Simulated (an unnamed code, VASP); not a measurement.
# HfO2 in two plane-wave programs, part 2 of 2

Wanted: the spread between two codes on one cell, functional and k mesh. The cell is taken from a series of runs on this material, whose earlier steps may have relaxed, scaled, displaced or heated it; both programs get it as it stands.

VASP 6.6.1 and the unnamed code.

So far: The starting structure; VASP: dielectric response, PBE.

## 3. The unnamed code: dielectric response, PBE

Level of this step: the unnamed code beside VASP: Kohn-Sham DFT, plane waves, PBE (unnamed code).

The unnamed code runs on its default PAW (the set named soft_2) files.

The same cell, functional and mesh now go to the unnamed code, which takes its cutoff from its data sets.

input.yaml reads:

```yaml
crystal:
  lattice:
    - [5.21946336, 0.0, 0.0]
    - [0.0, 5.00476369, 0.0]
    - [0.0, 0.0, 5.03268505]
  atoms:
    - { symbol: Hf, position: [0.966994, 0.73252082, 0.74144035] }
    - { symbol: Hf, position: [0.533006, 0.73252082, 0.24144035] }
    - { symbol: Hf, position: [0.466994, 0.26747918, 0.74144035] }
    - { symbol: Hf, position: [0.033006, 0.26747918, 0.24144035] }
    - { symbol: O, position: [0.63212745, 0.9286454, 0.87926726] }
    - { symbol: O, position: [0.86787255, 0.9286454, 0.37926726] }
    - { symbol: O, position: [0.23394852, 0.53988305, 0.49229239] }
    - { symbol: O, position: [0.26605148, 0.53988305, 0.99229239] }
    - { symbol: O, position: [0.76605148, 0.46011695, 0.99229239] }
    - { symbol: O, position: [0.73394852, 0.46011695, 0.49229239] }
    - { symbol: O, position: [0.13212745, 0.0713546, 0.87926726] }
    - { symbol: O, position: [0.36787255, 0.0713546, 0.37926726] }
kpoints:
  mp_grid: { grid: [5, 5, 5] }
scf:
  occupations: { method: fixed }
hamiltonian:
  xc: pbe
  pseudopotentials: { kind: paw }
dielectric: {}
```

The run is started by

```bash
$ dft run input.yaml --threads 4 --pin off --max-ram 8192MiB --backend cpu --events-out ev --progress --plain --runs-dir out
```

Numbers of over 12 decimals in the logs are rounded to 6 here.

What it wrote:

```text
Engine: dft, x86_64-unknown-linux-gnu
Pseudopotentials: kind: paw
Pseudopotential: Hf, paw, valence charge 26, recommended cutoff 420 eV (normal), Hf.paw
Pseudopotential: O, paw, valence charge 6, recommended cutoff 420 eV (normal), O.paw
Functional definition: PBE
  parameter kappa = 0.804
  parameter beta = 0.066725
  exchange = pbe_x(kappa = kappa, mu = beta*pi^2/3)
  correlation = pbe_c(beta = beta)
Crystal: 12 atoms, lattice volume = 131.465 Å³
Basis set: ecut = 420 eV, 2577 PW (Γ), exchange–correlation on 72×72×72 points (8 copies of the dense FFT grid, shifted against one another)
Bands: 92, of which v1, the nominal top of the filled ones, is band 76 counted from 1 (75 counted from 0)
Symmetry: 4 space group operations
k-points: 63 of 125 (irreducible under 1 space group operation, time reversal used)
Non-local potential: Hf, projectors of the file, l = 0: 3, l = 1: 2, l = 2: 2, l = 3: 3
Non-local potential: O, projectors of the file, l = 0: 2, l = 1: 2, l = 2: 1
PAW form: soft (Blöchl's): semilocal exchange-correlation on the pseudo side does not see the compensation charge
PAW one-centre angular grid: Hf, 590 points (default); XC on 64 Gauss nodes
PAW one-centre angular grid: O, 110 points (default); XC on 64 Gauss nodes
Initial density: superposition of atomic densities (neutral atoms: chi_scale 0, normalization atom), corrected by the library's trained network
Initial wavefunctions: pseudopotential atomic-orbital guess
Functional: x = pbe(κ = 0.804, μ = 0.219515), c = pbe(β = 0.066725)
SCF iter   1: F=—  HF=-67446.244328 eV  |F-HF|=—  |Δ(HF+E_count)|=         —  Δρ=3.55e-3  dr2=1.16e-2  ethr=1.77e-3  ⟨swp⟩=4.1  Hψ=16027  notcnv=0  defer=640
preconditioner: auto → Resta (q_TF=auto, 2.795 Å⁻¹)  ε∞=5.5  [insulator: Δε(μ)=4.536 eV  Ē_g=18.277 eV  n_scr=52 (ndim 8)  ℏωp=38.9 eV  f_vac=0.038  ε∞_Penn≈5.5]
SCF iter   2: F=—  HF=-67446.244176 eV  |F-HF|=—  |Δ(HF+E_count)|=   1.52e-4  Δρ=1.69e-3  dr2=1.50e-3  ethr=7.64e-6  ⟨swp⟩=2.0  Hψ=10584  notcnv=0  defer=882
SCF iter   3: F=—  HF=-67446.244736 eV  |F-HF|=—  |Δ(HF+E_count)|=   5.61e-4  Δρ=7.84e-4  dr2=4.71e-4  ethr=9.88e-7  ⟨swp⟩=2.0  Hψ=6796  notcnv=0  defer=882
SCF iter   4: F=—  HF=-67446.244990 eV  |F-HF|=—  |Δ(HF+E_count)|=   2.53e-4  Δρ=1.39e-4  dr2=2.89e-5  ethr=3.10e-7  ⟨swp⟩=2.0  Hψ=9152  notcnv=0  defer=882
SCF iter   5: F=—  HF=-67446.244994 eV  |F-HF|=—  |Δ(HF+E_count)|=   4.70e-6  Δρ=8.53e-5  dr2=7.67e-6  ethr=1.90e-8  ⟨swp⟩=2.0  Hψ=9964  notcnv=0  defer=610
SCF iter   6: F=—  HF=-67446.244982 eV  |F-HF|=—  |Δ(HF+E_count)|=   1.29e-5  Δρ=3.49e-5  dr2=1.63e-6  ethr=5.05e-9  ⟨swp⟩=2.0  Hψ=8157  notcnv=0  defer=610
SCF iter   7: F=—  HF=-67446.244982 eV  |F-HF|=—  |Δ(HF+E_count)|=   4.37e-7  Δρ=1.07e-5  dr2=1.50e-7  ethr=1.07e-9  ⟨swp⟩=2.0  Hψ=8966  notcnv=0  defer=610
SCF iter   8: F=—  HF=-67446.244982 eV  |F-HF|=—  |Δ(HF+E_count)|=   8.72e-9  Δρ=3.16e-6  dr2=1.39e-8  ethr=9.88e-11  ⟨swp⟩=2.0  Hψ=9495  notcnv=0  defer=610
SCF iter   9: F=—  HF=-67446.244982 eV  |F-HF|=—  |Δ(HF+E_count)|=   1.10e-8  Δρ=6.21e-7  dr2=5.89e-10  ethr=9.11e-12  ⟨swp⟩=2.0  Hψ=9041  notcnv=0  defer=610
SCF iter  10: F=—  HF=-67446.244982 eV  |F-HF|=—  |Δ(HF+E_count)|=  4.66e-10  Δρ=2.05e-7  dr2=5.20e-11  ethr=1.00e-12  ⟨swp⟩=10.8  Hψ=23252  notcnv=0
SCF iter  11: F=-67446.244982 eV  HF=-67446.244982 eV  |F-HF|=1.46e-11  |Δ(HF+E_count)|=  5.82e-11  Δρ=7.12e-8  dr2=5.94e-12  ethr=1.00e-12  ⟨swp⟩=3.0  Hψ=12599  notcnv=0
SCF 1 converged in 11 iterations: F = -67446.244982 eV  dr2 = 5.94e-12
  greatest PAW one-centre occupation: 0.999 electrons in one spin orbital (limit 2), on the Hf atom at site 2 (counted from 0), in its partial waves of l = 0
NSCF: frozen V_eff on 7 k-points
DFPT response loops at Γ: preconditioner auto → Resta (q_TF=auto, 2.795 Å⁻¹)  ε∞=3.7 (no band partly filled); β = 1.00, the filter's whole step (`scf.mixing.beta` (0.50) is not read by the response loops at its default; to damp them type it under 1.00, their step now; it binds the ground state too); Broyden in place of MSR1
── the response to a field inside a basis, on 6×6×6 k-points: an SCF that follows is theirs, and a resumed run solves both again ──
Bands: 77, of which v1, the nominal top of the filled ones, is band 76 counted from 1 (75 counted from 0)
k-points: 27 of 216 (time reversal used)
Initial density: handed on by an earlier stage of this run
Initial wavefunctions: pseudopotential atomic-orbital guess (no wavefunctions were taken with the density)
Eigensolver: Dense (27 Hₖ)
SCF iter   1: F=—  HF=-67445.928562 eV  |F-HF|=—  |Δ(HF+E_count)|=         —  Δρ=5.98e-4  dr2=1.23e-4  ethr=1.00e-1
preconditioner: auto → Resta (q_TF=auto, 2.795 Å⁻¹)  ε∞=6.7  [insulator: Δε(μ)=4.556 eV  Ē_g=16.245 eV  n_scr=52 (ndim 8)  ℏωp=38.9 eV  f_vac=0.039  ε∞_Penn≈6.7]
SCF iter   2: F=—  HF=-67445.928584 eV  |F-HF|=—  |Δ(HF+E_count)|=   2.28e-5  Δρ=2.93e-4  dr2=2.06e-5  ethr=8.07e-8
SCF iter   3: F=—  HF=-67445.928605 eV  |F-HF|=—  |Δ(HF+E_count)|=   2.07e-5  Δρ=1.63e-4  dr2=9.40e-6  ethr=1.36e-8
SCF iter   4: F=—  HF=-67445.928612 eV  |F-HF|=—  |Δ(HF+E_count)|=   7.42e-6  Δρ=3.54e-5  dr2=1.18e-6  ethr=6.18e-9
SCF iter   5: F=—  HF=-67445.928612 eV  |F-HF|=—  |Δ(HF+E_count)|=   2.66e-7  Δρ=9.99e-6  dr2=1.12e-7  ethr=7.76e-10
SCF iter   6: F=-67445.928612 eV  HF=-67445.928612 eV  |F-HF|=5.97e-10  |Δ(HF+E_count)|=   7.77e-8  Δρ=2.64e-6  dr2=5.64e-9  ethr=7.39e-11
SCF 1 converged in 6 iterations: F = -67445.928612 eV  dr2 = 5.64e-9
  greatest PAW one-centre occupation: 0.999 electrons in one spin orbital (limit 2), on the Hf atom at site 3 (counted from 0), in its partial waves of l = 0
DFPT response loops at Γ: preconditioner auto → Resta (q_TF=auto, 2.795 Å⁻¹)  ε∞=3.6 (no band partly filled); β = 1.00, the filter's whole step (`scf.mixing.beta` (0.50) is not read by the response loops at its default; to damp them type it under 1.00, their step now; it binds the ground state too); Broyden in place of MSR1
SCF converged after 11 iterations
Free energy (F): -67446.244982 eV
Harris-Foulkes:  -67446.244982 eV  (|F-HF|=1.46e-11)
Internal energy: -67446.244982 eV  (E = F + TS)
E sigma→0 (E₀):  -67446.244982 eV
Fermi energy:    15.239693 eV
--- Per-component energies (eV) ---
  E_band       = 178.535718
  E_kinetic    = 3097.857171
  E_local      = -23356.259428  (includes V_loc(G=0)·N_el)
  E_nonlocal   = -4586.469748
  E_hartree    = 10717.973140
  E_xc         = -1793.916122
  E_vxc        = -1822.955169  (∫ρ·V_xc dr)
  E_paw        = -28975.855609  (= ΣΔE_a)
  E_vpaw       = 5410.396879  (= ΣTr[D̂ρ^β])
  E_aug_tail   = 0.019849  (compensation charges beyond the density's cutoff)
  E_ewald      = -22549.594236
  E_smearing   = -0.000000  (= −TS)
  E_closure    = -0.000000  (closes the sum)
  Σ components = -67446.244982   (vs F -67446.244982, Δ=0.00e0)
--- Band table (eV; the first three rows and the last of 63) ---
  k-point 0: bands = [... 72 lower, 14.5594, 15.0744, 15.1895, 15.2397, 20.2376, 20.4951, 20.6013, 21.0321, ... 12 higher]
  k-point 1: bands = [... 72 lower, 14.3295, 15.0118, 15.1192, 15.1412, 20.1111, 20.4903, 20.5186, 20.9786, ... 12 higher]
  k-point 2: bands = [... 72 lower, 14.7729, 14.9675, 15.0031, 15.0062, 19.9199, 20.0990, 20.5395, 20.7087, ... 12 higher]
  k-point 62: bands = [... 72 lower, 14.4040, 14.4971, 14.6830, 14.8821, 20.0730, 20.4547, 20.6560, 20.7512, ... 12 higher]
--- Dielectric response (ions clamped): 3 representative field directions + reference, inside a basis on a mesh of 216 k-points (Σ response iterations 15) ---
  ε∞ (high-frequency dielectric tensor):
        4.963170     0.000000     0.000000
        0.000000     5.199267     0.000000
        0.000000     0.000000     4.970440
  Born effective charges Z* (e; rows j = field, columns β = displacement):
    site 0:
         5.18604   -0.01182    0.04122
        -0.35520    5.49741    0.16272
        -0.04168    0.23999    5.03092
    site 1:
         5.18604    0.01182   -0.04122
         0.35520    5.49741    0.16272
         0.04168    0.23999    5.03092
    site 2:
         5.18604    0.01182    0.04122
         0.35520    5.49741   -0.16272
        -0.04168   -0.23999    5.03092
    site 3:
         5.18604   -0.01182   -0.04122
        -0.35520    5.49741   -0.16272
         0.04168   -0.23999    5.03092
    site 4:
        -2.49683    0.96851    0.30804
         0.76785   -2.96376    0.70862
         0.32358    0.65752   -2.50165
    site 5:
        -2.49683   -0.96851   -0.30804
        -0.76785   -2.96376    0.70862
        -0.32358    0.65752   -2.50165
    site 6:
        -2.68921    0.17644    0.25049
         0.11644   -2.53365   -0.19539
         0.28110   -0.14752   -2.52928
    site 7:
[...]
site 8:
[...]
site 9:
[...]
-0.11644   -2.53365    0.19539
         0.28110    0.14752   -2.52928
    site 10:
        -2.49683   -0.96851    0.30804
        -0.76785   -2.96376   -0.70862
         0.32358   -0.65752   -2.50165
    site 11:
        -2.49683    0.96851   -0.30804
         0.76785   -2.96376   -0.70862
        -0.32358   -0.65752   -2.50165
  Z* charge neutrality: 1.111e-2 e pre-enforcement
  solved inside a basis spanned on kpoints, on 6×6×6 k-points, taken by the longest dipole's decay: ε∞ is read to err by 1.9e-2, Z* by 1.5e-1 e (field_mesh: kpoints solves on kpoints); Z* is corrected for what the basis lacks
```

Elapsed: 2.1 min, on 4 threads of Intel Xeon Platinum 8375C at 2.90GHz (Ice Lake), shared host; peak memory 3.4 GiB.

## 4. Differences

Known differences besides the potentials themselves: fixed occupations in the unnamed code, narrow Gaussian smearing in VASP; VASP's response is taken on the typed mesh, the unnamed code refines its own for the field response alone; the data sets hold 152 valence electrons in the unnamed code (on its default PAW (the set named soft_2) files) and 88 in VASP; the cutoff is 420 eV in the unnamed code and 520 eV in VASP. Total energies have different zeros and are not compared.

Compared:

```
quantity  unnamed  VASP  difference
   ε∞ xx    4.96  4.91     +1.09 %
   ε∞ yy    5.20  5.14     +1.08 %
   ε∞ zz    4.97  4.92     +1.01 %
```

## 5. Summary of results

* difference in ε∞ xx (dielectric response, PBE): 1.1 %

**Reading.** The difference in ε∞ xx is 1.1 % (dielectric response, PBE), within the 5 % picked in this series as the mark of a large difference. The data sets hold unlike numbers of valence electrons (152 in the unnamed code and 88 in VASP), so part of the differences may come from the potentials. Such differences can come from data sets, numerical settings and the points named under the comparisons, not from the functional's error against experiment.

[Lines on the potential files, build, host, timing and source positions are cut from VASP's logs without a mark.]

[Logs are printed without paths, hosts, clocks, repeated set-up lines and the standing remarks that a program may print on its own settings, such as how far it seeks lower states.]

[Hosts, paths, dates, database ids (printed as entryN), source tags and the programs' standing remarks are cut or masked in the printed files.]

[VASP runs that did not converge can be left out without a line of their own.]
